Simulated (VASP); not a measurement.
# BaZnBO3F: NMR shieldings

What are the shielding tensors of BaZnBO3F? The cell has space group P-6. The start is a cell from a database of measured crystal structures.

Calculated with VASP 6.6.1; LDA; plane waves and PAW (Ba_sv_GW, Zn, F, O, B), in the first sound run; inputs show where later runs differ.

## (1) Set-up

It takes space group P-6 (No. 174, hexagonal). The conventional cell has a = 5.066 Å, b = 5.066 Å, c = 4.280 Å, α = 90.00°, β = 90.00°, γ = 120.00°. Ba has 6 O at 2.80 Å and 3 F at 2.92 Å nearest. Nearest to Zn lie 3 O at 1.94 Å and 2 F at 2.14 Å. F has 2 Zn at 2.14 Å and 3 Ba at 2.92 Å nearest. Nearest to O lie 1 B at 1.37 Å and 1 Zn at 1.94 Å and 2 Ba at 2.80 Å. Nearest to B lie 3 O at 1.37 Å. Farther neighbours and most contacts between anions are not listed.

Coordinates:

```xyz
7
Lattice="5.0658 0.0000 0.0000 -2.5329 4.3871 0.0000 0.0000 0.0000 4.2800" Properties=species:S:1:pos:R:3 pbc="T T T"
Ba    0.0000    0.0000    0.0000
Zn    0.0000    2.9247    2.1400
F     0.0000    2.9247    0.0000
O     1.1636    1.3732    2.1400
O     3.1403    2.6928    2.1400
O     3.2948    0.3211    2.1400
B     2.5329    1.4624    2.1400
```

## (2) Ground state

A ground-state run shows first whether the cell has a gap, which the next steps need; its size sets how fine their mesh has to be.

Input file INCAR:

```
SYSTEM = BaZnBO3F
PREC = Accurate
ENCUT = 520
EDIFF = 1E-07
NELM = 100
ISMEAR = 0
SIGMA = 0.01
LREAL = .FALSE.
ALGO = Normal
GGA = CA
NBANDS = 32
LORBIT = 11
LWAVE = .FALSE.
LCHARG = .FALSE.
KPAR = 4
```

Input file POSCAR:

```
BaZnBO3F
1.0
    5.0657900000      0.0000000000      0.0000000000
   -2.5328950000      4.3871028302      0.0000000000
    0.0000000000      0.0000000000      4.2799900000
Ba Zn F O B
1 1 1 3 1
Direct
    0.0000000000      0.0000000000      0.0000000000
    0.3333333333      0.6666666667      0.5000000000
    0.3333333333      0.6666666667      0.0000000000
    0.3862000000      0.3130000000      0.5000000000
    0.9268000000      0.6138000000      0.5000000000
    0.6870000000      0.0732000000      0.5000000000
    0.6666666667      0.3333333333      0.5000000000
```

Input file KPOINTS:

```
Automatic mesh
0
Gamma
5 5 5
0 0 0
```

PAW data sets: Ba_sv_GW, Zn, F, O and B (PBE family, release 64).

Started as:

```sh
$ mpirun -np 4 vasp_std
```

Log:

```text
[banner, memory and clock lines left out]
running    4 mpi-ranks, on    1 nodes
 distrk:  each k-point on    1 cores,    4 groups
 distr:  one band on    1 cores,    1 groups

 POSCAR found type information on POSCAR BaZnF O B
 POSCAR found :  5 types and       7 ions
|                                                                             |
|               ----> ADVICE to this user running VASP <----                  |
|                                                                             |
|     You enforced a specific xc type in the INCAR file but a different       |
|     [... a line on the potential file left out ...]
|     I HOPE YOU KNOW WHAT YOU ARE DOING!                                     |
|                                                                             |

 LDA part: xc-table for (Slater(with rela. corr.)+CA(PZ))
 , standard interpolation
 POSCAR, INCAR and KPOINTS ok, starting setup
 FFT: planning ... GRIDC
 FFT: planning ... GRID_SOFT
 FFT: planning ... GRID
 WAVECAR not read
 entering main loop
       N       E                     dE             d eps       ncg     rms          rms(c)
DAV:   1     0.651304168256E+03    0.65130E+03   -0.22919E+04   960   0.176E+03
DAV:   2     0.458777807447E+02   -0.60543E+03   -0.58916E+03  1200   0.525E+02
DAV:   3    -0.529516255929E+02   -0.98829E+02   -0.96688E+02  1520   0.226E+02
DAV:   4    -0.567383322969E+02   -0.37867E+01   -0.37590E+01  1456   0.509E+01
DAV:   5    -0.568272152881E+02   -0.88883E-01   -0.88757E-01  1264   0.686E+00    0.149E+01
DAV:   6    -0.508920748718E+02    0.59351E+01   -0.17965E+01  1480   0.614E+01    0.749E+00
DAV:   7    -0.510799386738E+02   -0.18786E+00   -0.57441E+00  1192   0.160E+01    0.525E+00
DAV:   8    -0.510010378742E+02    0.78901E-01   -0.10907E+00  1528   0.135E+01    0.169E+00
DAV:   9    -0.509482942443E+02    0.52744E-01   -0.25773E-01  1600   0.108E+01    0.366E-01
DAV:  10    -0.509523919474E+02   -0.40977E-02   -0.52863E-02  1344   0.193E+00    0.345E-01
DAV:  11    -0.509514390210E+02    0.95293E-03   -0.65844E-03  1576   0.833E-01    0.171E-01
DAV:  12    -0.509515262308E+02   -0.87210E-04   -0.23913E-03  1304   0.413E-01    0.924E-02
DAV:  13    -0.509514547914E+02    0.71439E-04   -0.60941E-04  1584   0.442E-01    0.196E-02
DAV:  14    -0.509514651640E+02   -0.10373E-04   -0.58565E-05  1224   0.870E-02    0.111E-02
DAV:  15    -0.509514655267E+02   -0.36268E-06   -0.12188E-05  1560   0.507E-02    0.410E-03
DAV:  16    -0.509514655819E+02   -0.55235E-07   -0.24505E-06  1392   0.399E-02    0.230E-03
DAV:  17    -0.509514655447E+02    0.37166E-07   -0.82187E-07  1320   0.227E-02
   1 F= -.50951466E+02 E0= -.50951466E+02  d E =-.468367E-24
```

Elapsed: 31 s, on 4 MPI ranks of AMD EPYC 7R43, shared host; peak memory 0.79 GiB.

Lines that name or quote the potential files are left out of all logs, and their timing lines are given in words.

From OUTCAR (step 2):

```text
ion  position               nearest neighbor table
   1  0.000  0.000  0.000-
   2  0.333  0.667  0.500-   5 1.94   6 1.94   4 1.94   3 2.14   3 2.14
   3  0.333  0.667  0.000-   2 2.14   2 2.14
   4  0.386  0.313  0.500-   7 1.37   2 1.94
   5  0.927  0.614  0.500-   7 1.37   2 1.94
   6  0.687  0.073  0.500-   7 1.37   2 1.94
   7  0.667  0.333  0.500-   6 1.37   5 1.37   4 1.37

  LATTYP: Found a hexagonal cell.
 ALAT       =     5.0657900000
 C/A-ratio  =     0.8448810551

 Subroutine GETGRP returns: Found  6 space group operations
 (whereof  6 operations were pure point group operations)

The static configuration has the point symmetry C_3h.

 Found     15 irreducible k-points:

   k-points           NKPTS =     15   k-points in BZ     NKDIM =     15   number of bands    NBANDS=     32

   dimension x,y,z NGX =    40 NGY =   40 NGZ =   32
   dimension x,y,z NGXF=    80 NGYF=   80 NGZF=   64

   ENCUT  =  520.0 eV  38.22 Ry    6.18 a.u.   9.42  9.42  7.96*2*pi/ulx,y,z

   NELECT =      50.0000    total number of electrons

 k-points in reciprocal lattice and weights: Automatic mesh
   0.00000000  0.00000000  0.00000000       0.008
   0.20000000  0.00000000  0.00000000       0.048
   0.40000000  0.00000000  0.00000000       0.048
   0.20000000  0.20000000  0.00000000       0.048
   0.40000000  0.20000000  0.00000000       0.048
   0.00000000  0.00000000  0.20000000       0.016
   0.20000000  0.00000000  0.20000000       0.096
   0.40000000  0.00000000  0.20000000       0.096
   0.20000000  0.20000000  0.20000000       0.096
[...]
0.20000000  0.20000000  0.40000000       0.096
   0.40000000  0.20000000  0.40000000       0.096

 average (electrostatic) potential at core
       1 -81.7818       2 -34.1480       3 -75.7572       4 -71.5072       5 -71.5072
       6 -71.5072       7 -29.3233

 E-fermi :   1.7494

 k-point     1 :       0.0000    0.0000    0.0000
  band No.  band energies     occupation
    ...
     21       0.1188      2.00000
     22       0.4611      2.00000
     23       0.4611      2.00000
     24       1.1505      2.00000
     25       1.1505      2.00000
     26       5.3085      0.00000
     27       7.6995      0.00000
     28       8.5493      0.00000
     29       8.5493      0.00000
     30       9.5281      0.00000
    ...

 k-point     2 :       0.2000    0.0000    0.0000
  band No.  band energies     occupation
    ...
     21       0.2437      2.00000
     22       0.4474      2.00000
     23       0.6458      2.00000
     24       0.7572      2.00000
     25       1.1381      2.00000
     26       5.8578      0.00000
     27       7.8368      0.00000
     28       8.3207      0.00000
     29       8.7170      0.00000
     30       8.9128      0.00000
    ...

 k-point     3 :       0.4000    0.0000    0.0000
  band No.  band energies     occupation
    ...
     21      -0.2027      2.00000
     22       0.3603      2.00000
     23       0.4264      2.00000
     24       0.9020      2.00000
     25       1.4951      2.00000
     26       6.6022      0.00000
     27       7.6919      0.00000
     28       8.5959      0.00000
     29       8.7160      0.00000
     30       9.0828      0.00000
    ...

  Total       -2.0280308     -2.0280308     -2.5313790     -0.0000000      0.0000000      0.0000000
  in kB      -34.1599621    -34.1599621    -42.6383117     -0.0000007      0.0000000      0.0000000
  external PRESSURE =     -36.9860786 kB  Pullay stress =       0.0000000 kB

  energy-cutoff  :      520.00
  volume of cell :       95.12
      direct lattice vectors                 reciprocal lattice vectors
     5.065790000  0.000000000  0.000000000     0.197402577  0.113970431  0.000000000
    -2.532895000  4.387102830  0.000000000     0.000000000  0.227940862  0.000000000
     0.000000000  0.000000000  4.279990000     0.000000000  0.000000000  0.233645406

 POSITION                                       TOTAL-FORCE (eV/Angst)
 -----------------------------------------------------------------------------------
      0.00000      0.00000      0.00000         0.000000      0.000000      0.000000
     -0.00000      2.92474      2.13999         0.000000      0.000000      0.000000
     -0.00000      2.92474      0.00000         0.000000      0.000000      0.000000
      1.16361      1.37316      2.13999        -0.382276     -0.054401     -0.000000
      3.14028      2.69280      2.13999         0.144025      0.358261      0.000000
      3.29479      0.32114      2.13999         0.238251     -0.303860      0.000000
      2.53290      1.46237      2.13999         0.000000     -0.000000      0.000000
 -----------------------------------------------------------------------------------
    total drift:                                0.000001      0.000002     -0.000001

  FREE ENERGIE OF THE ION-ELECTRON SYSTEM (eV)
  ---------------------------------------------------
  free  energy   TOTEN  =       -50.9514655447 eV

  energy  without entropy=      -50.9514655447  energy(sigma->0) =      -50.95146554

 total charge
# of ion       s       p       d       f       tot
--------------------------------------------------
    1        1.880   4.517   0.083   0.017   6.497
    2        0.453   0.493   9.921   0.000  10.867
    3        1.728   4.319   0.000   0.000   6.048
    4        1.539   3.566   0.000   0.000   5.106
    5        1.539   3.566   0.000   0.000   5.106
    6        1.539   3.566   0.000   0.000   5.106
    7        0.734   1.478   0.000   0.000   2.212
--------------------------------------------------
tot          9.414  21.506  10.004   0.017  40.941

[... 3 further parts left out ...]
```

The gap is read on the k-mesh alone, so it is an upper bound where the band edges lie off the mesh. The PAW data sets were made with PBE, though LDA sets exist; this is a small mismatch.

A gap read on the k-mesh alone can miss the band edges.

This step gave:

```
free energy (TOTEN)            : -50.9515 eV
Fermi energy                   : 1.749 eV
pressure                       : -3.699 GPa
gap on the k-mesh              : 3.628 eV
least direct gap on the k-mesh : 4.158 eV
```

The cell has a gap of 3.63 eV on this mesh and a pressure of -3.7 GPa, which holds the misfit of the given cell and coordinates with this functional, and any error of cutoff, mesh and data sets. Spin-orbit coupling is left out, which can shift or reorder these edges. Forces of up to 0.39 eV/Å remain in these settings, with PBE data sets under LDA.

[end of part 1 of 3]

[Lines on the potential files, build, host, timing and source positions are cut from VASP's logs without a mark.]

[Logs are printed without paths, hosts, clocks, repeated set-up lines and the standing remarks that a program may print on its own settings, such as how far it seeks lower states.]

[Hosts, paths, dates, database ids (printed as entryN), source tags and the programs' standing remarks are cut or masked in the printed files.]
